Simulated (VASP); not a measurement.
**A VASP study of LaAgSb2 (r2SCAN): structure first, properties next**

Aim: relax LaAgSb2 with r2SCAN, compute its properties on that cell and hold them against experiment. The steps: relaxing cell and atoms (r2SCAN), single point with fields (r2SCAN), band structure (r2SCAN), density of states (r2SCAN), zone-centre phonons (r2SCAN), volume scan with r2SCAN, fit for r2SCAN and relaxing the atoms (r2SCAN), changed input. The start is a computed cell from the Materials Project.

Method: r2SCAN; plane waves and PAW (La, Ag, Sb), in VASP 6.6.1.

**Measured values to reproduce.**

For LaAgSb2, tetragonal layered (Sb self-flux single crystal, 240 K), “Successive destruction of charge density wave states by pressure in LaAgSb2” (2021, arxiv:2102.04612) gives, by single-crystal X-ray diffraction: lattice constant a 4.3941 ± 0.0018 Å [measured at 240 K, above the CDW transitions]; lattice constant c 10.868 ± 0.006 Å [measured at 240 K, above the CDW transitions].

“Lattice dynamics of topological Dirac semimetal LaAgSb2 with charge density wave ordering” (2020, arxiv:2008.13248) reports for LaAgSb2, tetragonal ZrCuSiAs-type, by synchrotron XRD under pressure (powder in silicone oil, 300 K): bulk modulus (B0 of tetragonal phase, Birch-Murnaghan with B0' fixed at 4) 67.5 ± 1.7 GPa [equation-of-state fit with B0' fixed at 4]; Raman mode (P3, Eg(3)) 99 cm⁻¹ [Eg mode seen in c-axis backscattering, where it is nominally forbidden; the paper's table …]; Raman mode (P5, A1g(1), out-of-phase La and Sb vibration) 127 cm⁻¹.

This is a report of a sequence of runs, with most program output left out.

**1. Set-up**

Before any relaxation, the start is as follows. It takes space group P4/nmm (No. 129, tetragonal). The conventional cell has a = 4.403 Å, b = 4.403 Å, c = 11.067 Å, α = 90.00°, β = 90.00°, γ = 90.00°. Nearest to La lie 8 Sb at 3.29 to 3.42 Å and 4 Ag at 3.65 Å. Ag has 4 Sb at 2.87 Å and 4 Ag at 3.11 Å and 4 La at 3.65 Å nearest. Sb has 4 Ag at 2.87 Å and 4 La at 3.29 Å nearest. Sb has 4 Sb at 3.11 Å and 4 La at 3.42 Å nearest. Farther neighbours are not listed.

**2. Relaxing cell and atoms (r2SCAN)**

The start need not lie at this functional's minimum. ISIF = 3 frees volume, shape and positions, and EDIFFG sets the threshold on forces and stress at which the search stops. r2SCAN adds the kinetic-energy density, costs more than a GGA and is run with LASPH.

Contents of INCAR:

```
SYSTEM = LaAgSb2
PREC = Accurate
ENCUT = 400
EDIFF = 1E-06
NELM = 100
ISMEAR = 0
SIGMA = 0.05
LREAL = .FALSE.
ALGO = Normal
METAGGA = R2SCAN
LASPH = .TRUE.
NBANDS = 40
LORBIT = 11
LWAVE = .FALSE.
LCHARG = .FALSE.
KPAR = 4
IBRION = 2
NSW = 60
ISIF = 3
EDIFFG = -0.01
```

Contents of POSCAR:

```
LaAgSb2
1.0
    4.4034617500      0.0000000000      0.0000000000
    0.0000000000      4.4034617500      0.0000000000
    0.0000000000      0.0000000000     11.0668197600
La Ag Sb
2 2 4
Direct
    0.0000000000      0.5000000000      0.2629930000
    0.5000000000      0.0000000000      0.7370070000
    0.0000000000      0.0000000000      0.0000000000
    0.5000000000      0.5000000000      0.0000000000
    0.0000000000      0.5000000000      0.8333123600
    0.5000000000      0.0000000000      0.1666876400
    0.0000000000      0.0000000000      0.5000000000
    0.5000000000      0.5000000000      0.5000000000
```

Contents of KPOINTS:

```
Automatic mesh
0
Gamma
5 5 2
0 0 0
```

The projector-augmented-wave data sets are La, Ag and Sb (PBE family, release 64).

Launch:

```bash
mpirun -np 4 vasp_std
```

Elapsed: 3.6 min, on 4 MPI ranks of Intel Xeon Platinum 8488C (Sapphire Rapids), shared host; peak memory 1.2 GiB.

The k-mesh is coarse for a metal. The PAW data sets were made with PBE, which is usual practice but a small mismatch for other functionals. The run keeps the 16 symmetry operations of its start, so it cannot find a distortion of lower symmetry.

The steps of the relaxation:

```
step  energy less that of the first step (eV)  largest force (eV/Å)  pressure (GPa)  volume (Å³)
   1                                   0.0000                0.0549            0.19       214.59
   2                                  -0.0006                0.0284           -0.15       215.59
   3                                  -0.0007                0.0337           -0.06       215.32
   4                                  -0.0010                0.0240           -0.04       215.21
   5                                  -0.0013                0.0091            0.00       214.95
```

```
conventional cell, symmetrised  before   after  change
                         a (Å)   4.403   4.412  +0.2 %
                         b (Å)   4.403   4.412  +0.2 %
                         c (Å)  11.067  11.043  -0.2 %
              volume (Å³/atom)   26.82   26.87  +0.2 %
```

Final coordinates:

```xyz
8
Lattice="4.4118 0.0000 0.0000 0.0000 4.4118 0.0000 0.0000 0.0000 11.0432" Properties=species:S:1:pos:R:3 pbc="T T T"
La    0.0000    2.2059    2.8970
La    2.2059    0.0000    8.1462
Ag    0.0000    0.0000    0.0000
Ag    2.2059    2.2059    0.0000
Sb    0.0000    2.2059    9.1941
Sb    2.2059    0.0000    1.8491
Sb    0.0000    0.0000    5.5216
Sb    2.2059    2.2059    5.5216
```

Numbers from this step:

```yaml
electrons: 64
bands: 40
irreducible_k_points: 12
symmetry_operations: 16
free_energy_toten: -211.7668 eV
energy_at_zero_smearing: -211.7640 eV
fermi_energy: 7.777 eV
pressure: 0.002272 GPa
metallic: yes
scf_cycles_over_all_ionic_steps: 49
```

It ends with a largest force of 0.009 eV/Å and a pressure of 0.00 GPa.

**3. Single point with fields (r2SCAN)**

A single point on the relaxed cell gives a clean self-consistent state, with density, ELF and potential written out.

INCAR, as its differences from that of step 2:

```diff
@@ -14,7 +14,5 @@
 LWAVE = .FALSE.
-LCHARG = .FALSE.
-KPAR = 4
-IBRION = 2
-NSW = 60
-ISIF = 3
-EDIFFG = -0.01
+LCHARG = .TRUE.
+ISIF = 2
+LELF = .TRUE.
+LVHAR = .TRUE.
```

Contents of POSCAR:

```
LaAgSb2
1.0
    4.4118369873      0.0000000000      0.0000000000
    0.0000000000      4.4118369873      0.0000000000
    0.0000000000      0.0000000000     11.0432034876
La Ag Sb
2 2 4
Direct
    0.0000000000      0.5000000000      0.2623327903
    0.5000000000      0.0000000000      0.7376672097
    0.0000000000      0.0000000000      0.0000000000
    0.5000000000      0.5000000000      0.0000000000
    0.0000000000      0.5000000000      0.8325542166
    0.5000000000      0.0000000000      0.1674457834
    0.0000000000      0.0000000000      0.5000000000
    0.5000000000      0.5000000000      0.5000000000
```

KPOINTS is that of step 2.

Launch:

```bash
mpirun -np 4 vasp_std
```

The job ended after 62 s (4 MPI ranks; peak memory 0.73 GiB).

Numbers from this step:

- SCF cycles: 15
- free energy (TOTEN): -211.7670 eV
- energy at zero smearing: -211.7642 eV
- pressure: 0.007944 GPa

Valence electrons inside each PAW sphere by angular momentum. Sphere charges, by row:

```csv
atom,s (e),p (e),d (e),f (e),tot (e)
La1,1.981,5.669,0.686,0.128,8.463
La2,1.981,5.669,0.686,0.128,8.463
Ag3,0.403,0.325,9.169,0,9.897
Ag4,0.403,0.325,9.169,0,9.897
Sb5,1.1,1.376,0.026,0,2.503
Sb6,1.1,1.376,0.026,0,2.503
Sb7,1.156,1.239,0.03,0,2.425
Sb8,1.156,1.239,0.03,0,2.425
```

Valence density in the ac plane at fractional y = 0.000, with atoms of La and Ag and Sb within 0.2 Å of it. It is the smooth field of the valence electrons, not physical close to the nuclei.

Values in e/Å³, 24 rows by 14 columns, each cell a mean:
```
 5.3  3.7  1.6  0.4  0.2  0.1  0.1  0.1  0.1  0.1  0.2  0.8  2.3  4.4
 1.5  1.1  0.5  0.2  0.1  0.1  0.0  0.0  0.1  0.1  0.1  0.3  0.7  1.3
 0.3  0.2  0.2  0.1  0.1  0.1  0.1  0.1  0.1  0.1  0.1  0.1  0.2  0.2
 0.1  0.1  0.1  0.1  0.1  0.3  0.4  0.4  0.3  0.2  0.1  0.1  0.1  0.1
 0.1  0.1  0.1  0.2  0.5  1.0  1.4  1.5  1.3  0.8  0.3  0.1  0.1  0.1
 0.1  0.1  0.1  0.3  1.0  1.6  1.0  0.6  1.4  1.4  0.7  0.2  0.1  0.1
 0.1  0.1  0.1  0.4  1.1  1.6  0.8  0.3  1.3  1.5  0.8  0.2  0.1  0.1
 0.1  0.1  0.1  0.2  0.6  1.2  1.5  1.5  1.4  1.0  0.4  0.1  0.1  0.1
 0.2  0.2  0.2  0.2  0.2  0.4  0.5  0.6  0.5  0.3  0.2  0.1  0.2  0.2
 0.4  0.3  0.3  0.2  0.1  0.1  0.1  0.1  0.1  0.1  0.2  0.2  0.3  0.4
 0.2  0.3  0.4  0.3  0.2  0.1  0.1  0.1  0.1  0.1  0.2  0.3  0.4  0.3
-0.2  0.0  0.3  0.3  0.2  0.1  0.1  0.1  0.1  0.1  0.2  0.3  0.2 -0.1
-0.1  0.1  0.3  0.3  0.2  0.1  0.1  0.1  0.1  0.1  0.2  0.3  0.3  0.1
 0.4  0.4  0.3  0.2  0.1  0.1  0.0  0.0  0.0  0.1  0.1  0.3  0.4  0.4
 0.3  0.3  0.2  0.1  0.1  0.0  0.0  0.0  0.0  0.1  0.1  0.1  0.2  0.3
 0.1  0.1  0.1  0.1  0.1  0.1  0.0  0.0  0.0  0.1  0.1  0.1  0.1  0.1
 0.1  0.1  0.1  0.1  0.1  0.1  0.1  0.1  0.1  0.1  0.1  0.1  0.1  0.1
 0.1  0.1  0.1  0.1  0.2  0.3  0.3  0.3  0.3  0.2  0.2  0.1  0.1  0.1
 0.1  0.1  0.1  0.2  0.3  0.4  0.3  0.2  0.3  0.4  0.3  0.2  0.1  0.1
 0.1  0.1  0.2  0.3  0.4  0.2 -0.1 -0.3  0.0  0.3  0.4  0.2  0.1  0.1
 0.1  0.1  0.2  0.3  0.4  0.3  0.0 -0.1  0.1  0.3  0.3  0.2  0.2  0.1
 0.5  0.4  0.3  0.3  0.3  0.3  0.3  0.3  0.3  0.3  0.3  0.3  0.3  0.5
 3.0  2.1  0.9  0.3  0.2  0.2  0.2  0.2  0.2  0.2  0.3  0.5  1.3  2.5
 6.7  4.6  2.0  0.5  0.2  0.1  0.1  0.1  0.1  0.1  0.3  0.9  3.0  5.6
```
Columns run along a (4.4 Å), rows up along c (11.0 Å). Atoms in or near the plane, at fractional coordinates: La at (0.50, 0.74), Ag at (0.00, 0.00), Sb at (0.50, 0.17), Sb at (0.00, 0.50).

ELF in the ac plane at fractional y = 0.000, with atoms of La and Ag and Sb within 0.2 Å of it. It is the smooth field of the valence electrons, not physical close to the nuclei.

Values, 24 rows by 14 columns, each cell a mean:
```
0.02 0.07 0.22 0.25 0.19 0.16 0.15 0.15 0.15 0.17 0.21 0.27 0.15 0.04
0.21 0.24 0.27 0.23 0.18 0.12 0.08 0.07 0.09 0.14 0.20 0.25 0.26 0.23
0.20 0.20 0.20 0.16 0.10 0.06 0.06 0.07 0.06 0.07 0.12 0.19 0.20 0.20
0.19 0.17 0.12 0.07 0.13 0.34 0.56 0.61 0.49 0.25 0.09 0.09 0.14 0.18
0.15 0.11 0.07 0.18 0.53 0.80 0.86 0.87 0.85 0.73 0.39 0.09 0.08 0.13
0.10 0.07 0.08 0.42 0.79 0.83 0.60 0.47 0.72 0.84 0.70 0.22 0.07 0.08
0.10 0.07 0.09 0.48 0.82 0.83 0.53 0.38 0.69 0.86 0.75 0.26 0.07 0.09
0.37 0.26 0.13 0.27 0.64 0.84 0.84 0.82 0.85 0.79 0.51 0.16 0.17 0.32
0.81 0.73 0.51 0.24 0.23 0.40 0.54 0.56 0.49 0.32 0.20 0.33 0.61 0.78
0.91 0.90 0.85 0.64 0.34 0.13 0.08 0.07 0.09 0.20 0.45 0.75 0.87 0.91
0.82 0.83 0.83 0.76 0.56 0.28 0.12 0.09 0.16 0.39 0.65 0.80 0.83 0.83
0.57 0.65 0.73 0.71 0.56 0.30 0.13 0.10 0.18 0.41 0.63 0.73 0.71 0.62
0.68 0.73 0.76 0.69 0.50 0.23 0.09 0.07 0.13 0.33 0.59 0.74 0.75 0.71
0.89 0.87 0.83 0.68 0.41 0.15 0.05 0.04 0.07 0.23 0.52 0.76 0.85 0.88
0.90 0.87 0.77 0.51 0.23 0.07 0.03 0.03 0.04 0.12 0.32 0.64 0.82 0.89
0.66 0.57 0.40 0.20 0.12 0.12 0.15 0.15 0.14 0.11 0.13 0.27 0.47 0.62
0.21 0.19 0.18 0.27 0.40 0.53 0.60 0.62 0.58 0.49 0.35 0.22 0.18 0.20
0.10 0.17 0.38 0.63 0.76 0.82 0.82 0.82 0.82 0.80 0.73 0.53 0.29 0.13
0.14 0.30 0.60 0.79 0.84 0.82 0.77 0.74 0.79 0.84 0.84 0.73 0.48 0.22
0.19 0.35 0.62 0.79 0.80 0.72 0.55 0.48 0.62 0.77 0.81 0.74 0.51 0.27
0.19 0.27 0.46 0.70 0.76 0.70 0.55 0.50 0.61 0.73 0.76 0.61 0.37 0.22
0.23 0.22 0.23 0.42 0.63 0.70 0.67 0.65 0.69 0.69 0.57 0.32 0.22 0.22
0.11 0.16 0.23 0.23 0.35 0.52 0.59 0.59 0.57 0.46 0.28 0.23 0.21 0.14
0.01 0.03 0.17 0.24 0.20 0.26 0.33 0.34 0.31 0.23 0.20 0.25 0.10 0.01
```
Columns run along a (4.4 Å), rows up along c (11.0 Å). Atoms in or near the plane, at fractional coordinates: La at (0.50, 0.74), Ag at (0.00, 0.00), Sb at (0.50, 0.17), Sb at (0.00, 0.50).

Electrostatic potential energy in the ac plane at fractional y = 0.000, with atoms of La and Ag and Sb within 0.2 Å of it. With pseudopotentials it is smooth inside the atoms' cores, unlike the true potential.

Ten even steps from '_' (-93 eV) to '@' (4 eV), each cell a mean:
```
--==**%%@@@@@@@@@@@@@@##++--
**##%%@@@@@@@@@@@@@@@@@@%%**
@@@@@@@@@@@@@@@@@@@@@@@@@@@@
@@@@@@@@@@%%%%%%%%@@@@@@@@@@
@@@@@@@@%%**==--++##%%@@@@@@
@@@@@@%%**::______==##@@@@@@
@@@@@@%%**..______--##@@@@@@
@@@@@@@@%%++--::==**%%@@@@@@
@@@@@@@@@@%%%%##%%%%@@@@@@@@
%%%%@@@@@@@@@@@@@@@@@@@@@@%%
::--**%%@@@@@@@@@@@@@@%%++--
____--%%@@@@@@@@@@@@@@**::__
__..==%%@@@@@@@@@@@@@@##--..
++**%%@@@@@@@@@@@@@@@@@@##++
@@@@@@@@@@@@@@@@@@@@@@@@@@@@
@@@@@@@@@@@@@@@@@@@@@@@@@@@@
@@@@@@@@@@@@@@@@@@@@@@@@@@@@
@@@@@@@@@@@@%%%%%%@@@@@@@@@@
@@@@@@@@%%++::::--**%%@@@@@@
@@@@@@@@**::______==##@@@@@@
@@@@@@@@##--____..==%%@@@@@@
%%@@@@@@@@##++++**%%@@@@@@%%
==++##@@@@@@@@@@@@@@@@%%**++
::--++%%@@@@@@@@@@@@@@##==::
```
Columns run along a (4.4 Å; values clipped at the 3rd and 97th percentile), rows up along c (11.0 Å). Atoms in or near the plane, at fractional coordinates: La at (0.50, 0.74), Ag at (0.00, 0.00), Sb at (0.50, 0.17), Sb at (0.00, 0.50).

In this run the pressure is 0.01 GPa, small enough to go on.

**4. Band structure (r2SCAN)**

Levels along the symmetry lines show where the bands peak and cross; KPOINTS_OPT computes them in the converged potential.

INCAR, as its differences from that of step 3:

```diff
@@ -11,8 +11,6 @@
 LASPH = .TRUE.
-NBANDS = 40
+NBANDS = 52
 LORBIT = 11
 LWAVE = .FALSE.
-LCHARG = .TRUE.
-ISIF = 2
-LELF = .TRUE.
-LVHAR = .TRUE.
+LCHARG = .FALSE.
+KPAR = 4
```

POSCAR is that of step 3.

KPOINTS is that of step 3.

Contents of KPOINTS_OPT:

```
Line mode
12
Line-mode
Reciprocal
  0.00000000   0.00000000   0.00000000 GAMMA
  0.00000000   0.50000000   0.00000000 X

  0.00000000   0.50000000   0.00000000 X
  0.50000000   0.50000000   0.00000000 M

  0.50000000   0.50000000   0.00000000 M
  0.00000000   0.00000000   0.00000000 GAMMA

  0.00000000   0.00000000   0.00000000 GAMMA
  0.00000000   0.00000000   0.50000000 Z

  0.00000000   0.00000000   0.50000000 Z
  0.00000000   0.50000000   0.50000000 R

  0.00000000   0.50000000   0.50000000 R
  0.50000000   0.50000000   0.50000000 A

  0.50000000   0.50000000   0.50000000 A
  0.00000000   0.00000000   0.50000000 Z

  0.00000000   0.50000000   0.00000000 X
  0.00000000   0.50000000   0.50000000 R

  0.50000000   0.50000000   0.00000000 M
  0.50000000   0.50000000   0.50000000 A
```

Launch:

```bash
mpirun -np 4 vasp_std
```

It took 6.7 min on 4 MPI ranks; peak memory 1.5 GiB.

Spin-orbit coupling is off here; with elements this heavy it splits and shifts levels by tenths of an eV or more.

Numbers from this step:

```yaml
bands: 52
pressure: 0.005677 GPa
```

Electronic bands along the path, in eV, zero at the Fermi level; # counts the bands kept:

```
          point    #19    #20    #21    #22    #23    #24   #25   #26
              Γ  -0.89  -0.64   0.44   0.44   0.69   1.77  2.21  2.34
0.45 of the way  -1.07  -0.49  -0.23  -0.14   1.55   1.65  1.79  1.80
              X  -1.17  -1.17  -0.62  -0.62  -0.13  -0.13  2.26  2.26
0.55 of the way  -1.66  -1.66  -0.81  -0.81   2.00   2.00  2.35  2.35
              M  -2.04  -2.04  -1.53  -1.53   2.29   2.29  2.46  2.46
0.45 of the way  -1.47  -1.14  -0.85  -0.44   1.24   1.75  2.22  2.34
              Γ  -0.89  -0.64   0.44   0.44   0.69   1.77  2.21  2.34
0.45 of the way  -0.85  -0.82   0.47   0.47   0.64   1.75  2.15  2.35
              Z  -1.11  -0.79   0.51   0.51   0.56   1.74  2.11  2.36
0.45 of the way  -1.10  -0.66  -0.45  -0.15   1.40   1.69  1.73  1.79
              R  -0.59  -0.59  -0.49  -0.49   0.25   0.25  1.71  1.71
0.45 of the way  -1.40  -1.40  -0.58  -0.58   1.52   1.52  2.41  2.41
              A  -1.82  -1.82  -1.57  -1.57   2.02   2.02  2.33  2.33
0.55 of the way  -1.04  -0.94  -0.78  -0.57   0.50   1.86  2.24  2.30
              Z  -1.11  -0.79   0.51   0.51   0.56   1.74  2.11  2.36
      jump to X  -1.17  -1.17  -0.62  -0.62  -0.13  -0.13  2.26  2.26
0.45 of the way  -0.82  -0.82  -0.56  -0.56  -0.02  -0.02  2.05  2.05
              R  -0.59  -0.59  -0.49  -0.49   0.25   0.25  1.71  1.71
      jump to M  -2.04  -2.04  -1.53  -1.53   2.29   2.29  2.46  2.46
0.55 of the way  -1.92  -1.92  -1.55  -1.55   2.22   2.22  2.31  2.31
              A  -1.82  -1.82  -1.57  -1.57   2.02   2.02  2.33  2.33
```

Of the projections kept (La, Ag, Sb), the largest for each band there; the rest of the weight can lie on other orbitals:

| point | #19 | #20 | #21 | #22 | #23 | #24 | #25 | #26 |
| --- | --- | --- | --- | --- | --- | --- | --- | --- |
| Γ | La 0.57 | Sb 0.49 | Sb 0.47 | Sb 0.47 | La 0.62 | La 0.81 | La 0.84 | La 0.90 |
| X | Sb 0.56 | Sb 0.56 | Sb 0.64 | Sb 0.64 | Sb 0.74 | Sb 0.74 | La 0.80 | La 0.80 |
| M | Sb 0.50 | Sb 0.50 | Sb 0.73 | Sb 0.73 | La 0.91 | La 0.91 | La 0.96 | La 0.96 |
| Γ | La 0.57 | Sb 0.49 | Sb 0.47 | Sb 0.47 | La 0.62 | La 0.81 | La 0.84 | La 0.90 |
| Z | Sb 0.48 | La 0.51 | Sb 0.49 | Sb 0.49 | La 0.79 | La 0.68 | La 0.86 | La 0.90 |
| R | Sb 0.56 | Sb 0.56 | Sb 0.64 | Sb 0.64 | Sb 0.68 | Sb 0.68 | La 0.54 | La 0.54 |

There is no gap at this level.

**5. Density of states (r2SCAN)**

Here the states are counted by energy and projected on the atoms. The mesh is finer than in the run before.

INCAR, as its differences from that of step 4:

```diff
@@ -5,3 +5,3 @@
 NELM = 100
-ISMEAR = 0
+ISMEAR = -5
 SIGMA = 0.05
@@ -16 +16,2 @@
 KPAR = 4
+NEDOS = 2001
```

POSCAR is that of step 4.

Contents of KPOINTS:

```
Automatic mesh
0
Gamma
8 8 3
0 0 0
```

Launch:

```bash
mpirun -np 4 vasp_std
```

Run time: 3.2 min. Hardware: 4 MPI ranks; peak memory 1.6 GiB; 12 min of CPU time.

On this mesh force components of up to 0.16 eV/Å appear, so the relaxed positions are not converged with the sampling. With tetrahedra the forces and stress of a metal are not exact derivatives of the energy.

Numbers from this step:

| Quantity | Value |
| --- | --- |
| SCF cycles | 18 |
| irreducible k-points | 30 |
| free energy (TOTEN) | -211.8561 eV |
| Fermi energy | 8.005 eV |
| pressure | -0.1325 GPa |
| DOS at the Fermi level | 1.602 states/eV/cell |

The density of states has structure finer than the step of the table below, so its rows give means over 0.5 eV, whole bins alone (the curve runs from -12.0 to 1.97 eV). Peaks (eV: height): total -5.07: 20.4, -4.81: 23.2, -4.69: 25.1, -4.44: 22.2; Ag d -5.07: 15.2, -4.81: 18.8, -4.69: 19.2, -4.44: 19.0; Sb p -3.81: 1.19, -2.36: 1.73, -1.48: 1.91, -0.79: 1.84; La f 1.91: 4.56; Sb s -9.34: 9.04.

States under -12.0 eV and over 2.0 eV are left out. The density of states by energy, zero at the Fermi level; means over each step; values in states/eV/cell:

```
energy (eV)   total    Ag d     Sb p     La f    Sb s
      -11.5   0.671       0  0.00352        0   0.327
      -11.0   0.869       0   0.0116        0   0.425
      -10.5   0.925  3.5e-5   0.0185   3.6e-4   0.458
      -10.0    2.36  0.0212   0.0317  0.00127    1.12
       -9.5    7.50   0.350   0.0435  0.00808    3.74
       -9.0    1.66  0.0241   0.0302  0.00199   0.887
       -8.5   0.690       0   0.0228   8.6e-4   0.376
       -8.0   0.520       0   0.0193   9.2e-4   0.288
       -7.5   0.362       0   0.0132   9.2e-4   0.208
       -7.0   0.295       0  0.00872   6.1e-4   0.178
       -6.5  0.0930       0  0.00173   2.5e-4  0.0592
       -6.0  9.1e-4  5.5e-4   4.7e-5        0  1.1e-5
       -5.5    8.68    6.14    0.371  0.00488  0.0357
       -5.0    14.2    10.8    0.561  0.00757  0.0538
       -4.5    15.4    12.3    0.558   0.0100   0.136
       -4.0    5.70    3.10    0.581  0.00954  0.0866
       -3.5    3.85   0.878    0.691   0.0146   0.117
       -3.0    4.39   0.564    0.984   0.0190   0.111
       -2.5    5.05   0.514     1.15   0.0216  0.0769
       -2.0    5.38   0.480     1.23   0.0366  0.0568
       -1.5    6.98   0.502     1.65   0.0826  0.0629
       -1.0    5.94   0.550     1.38    0.120  0.0624
       -0.5    3.57   0.331    0.894    0.146  0.0275
        0.0    1.46  0.0781    0.378   0.0942  0.0431
        0.5    1.44  0.0330    0.305    0.115  0.0571
        1.0    1.70  0.0422    0.249    0.181  0.0514
        1.5    4.11   0.100    0.299    0.919  0.0800
```

Force by atom:

| atom | x (eV/Å) | y (eV/Å) | z (eV/Å) | size |
| --- | --- | --- | --- | --- |
| La1 | 0.000 | 0.000 | -0.159 | 0.159 |
| La2 | 0.000 | 0.000 | 0.159 | 0.159 |
| Ag3 | 0.000 | 0.000 | 0.000 | 0.000 |
| Ag4 | 0.000 | 0.000 | 0.000 | 0.000 |
| Sb5 | 0.000 | 0.000 | -0.064 | 0.064 |
| Sb6 | 0.000 | 0.000 | 0.064 | 0.064 |
| Sb7 | 0.000 | 0.000 | 0.000 | 0.000 |
| Sb8 | 0.000 | 0.000 | 0.000 | 0.000 |

The finer mesh and the other smearing move the Fermi level by +0.23 eV from the 5×5×2 run, one measure of the sampling error in the zero of the bands above. Of the states within 0.3 eV of the Fermi level, the largest shares in the PAW spheres are Sb p 26 %, La f 6 % and Ag d 6 %. The rest lies in smaller channels or between the spheres.

(Part 1 of 2 ends here.)

[Lines on the potential files, build, host, timing and source positions are cut from VASP's logs without a mark.]

[Logs are printed without paths, hosts, clocks, repeated set-up lines and the standing remarks that a program may print on its own settings, such as how far it seeks lower states.]

[Hosts, paths, dates, database ids (printed as entryN), source tags and the programs' standing remarks are cut or masked in the printed files.]

[A measured line is paired with the nearest computed mode of its activity, which favours agreement.]

[In band tables of VASP the shares of atoms and orbitals are scaled to a sum of 1 inside the atoms' spheres.]
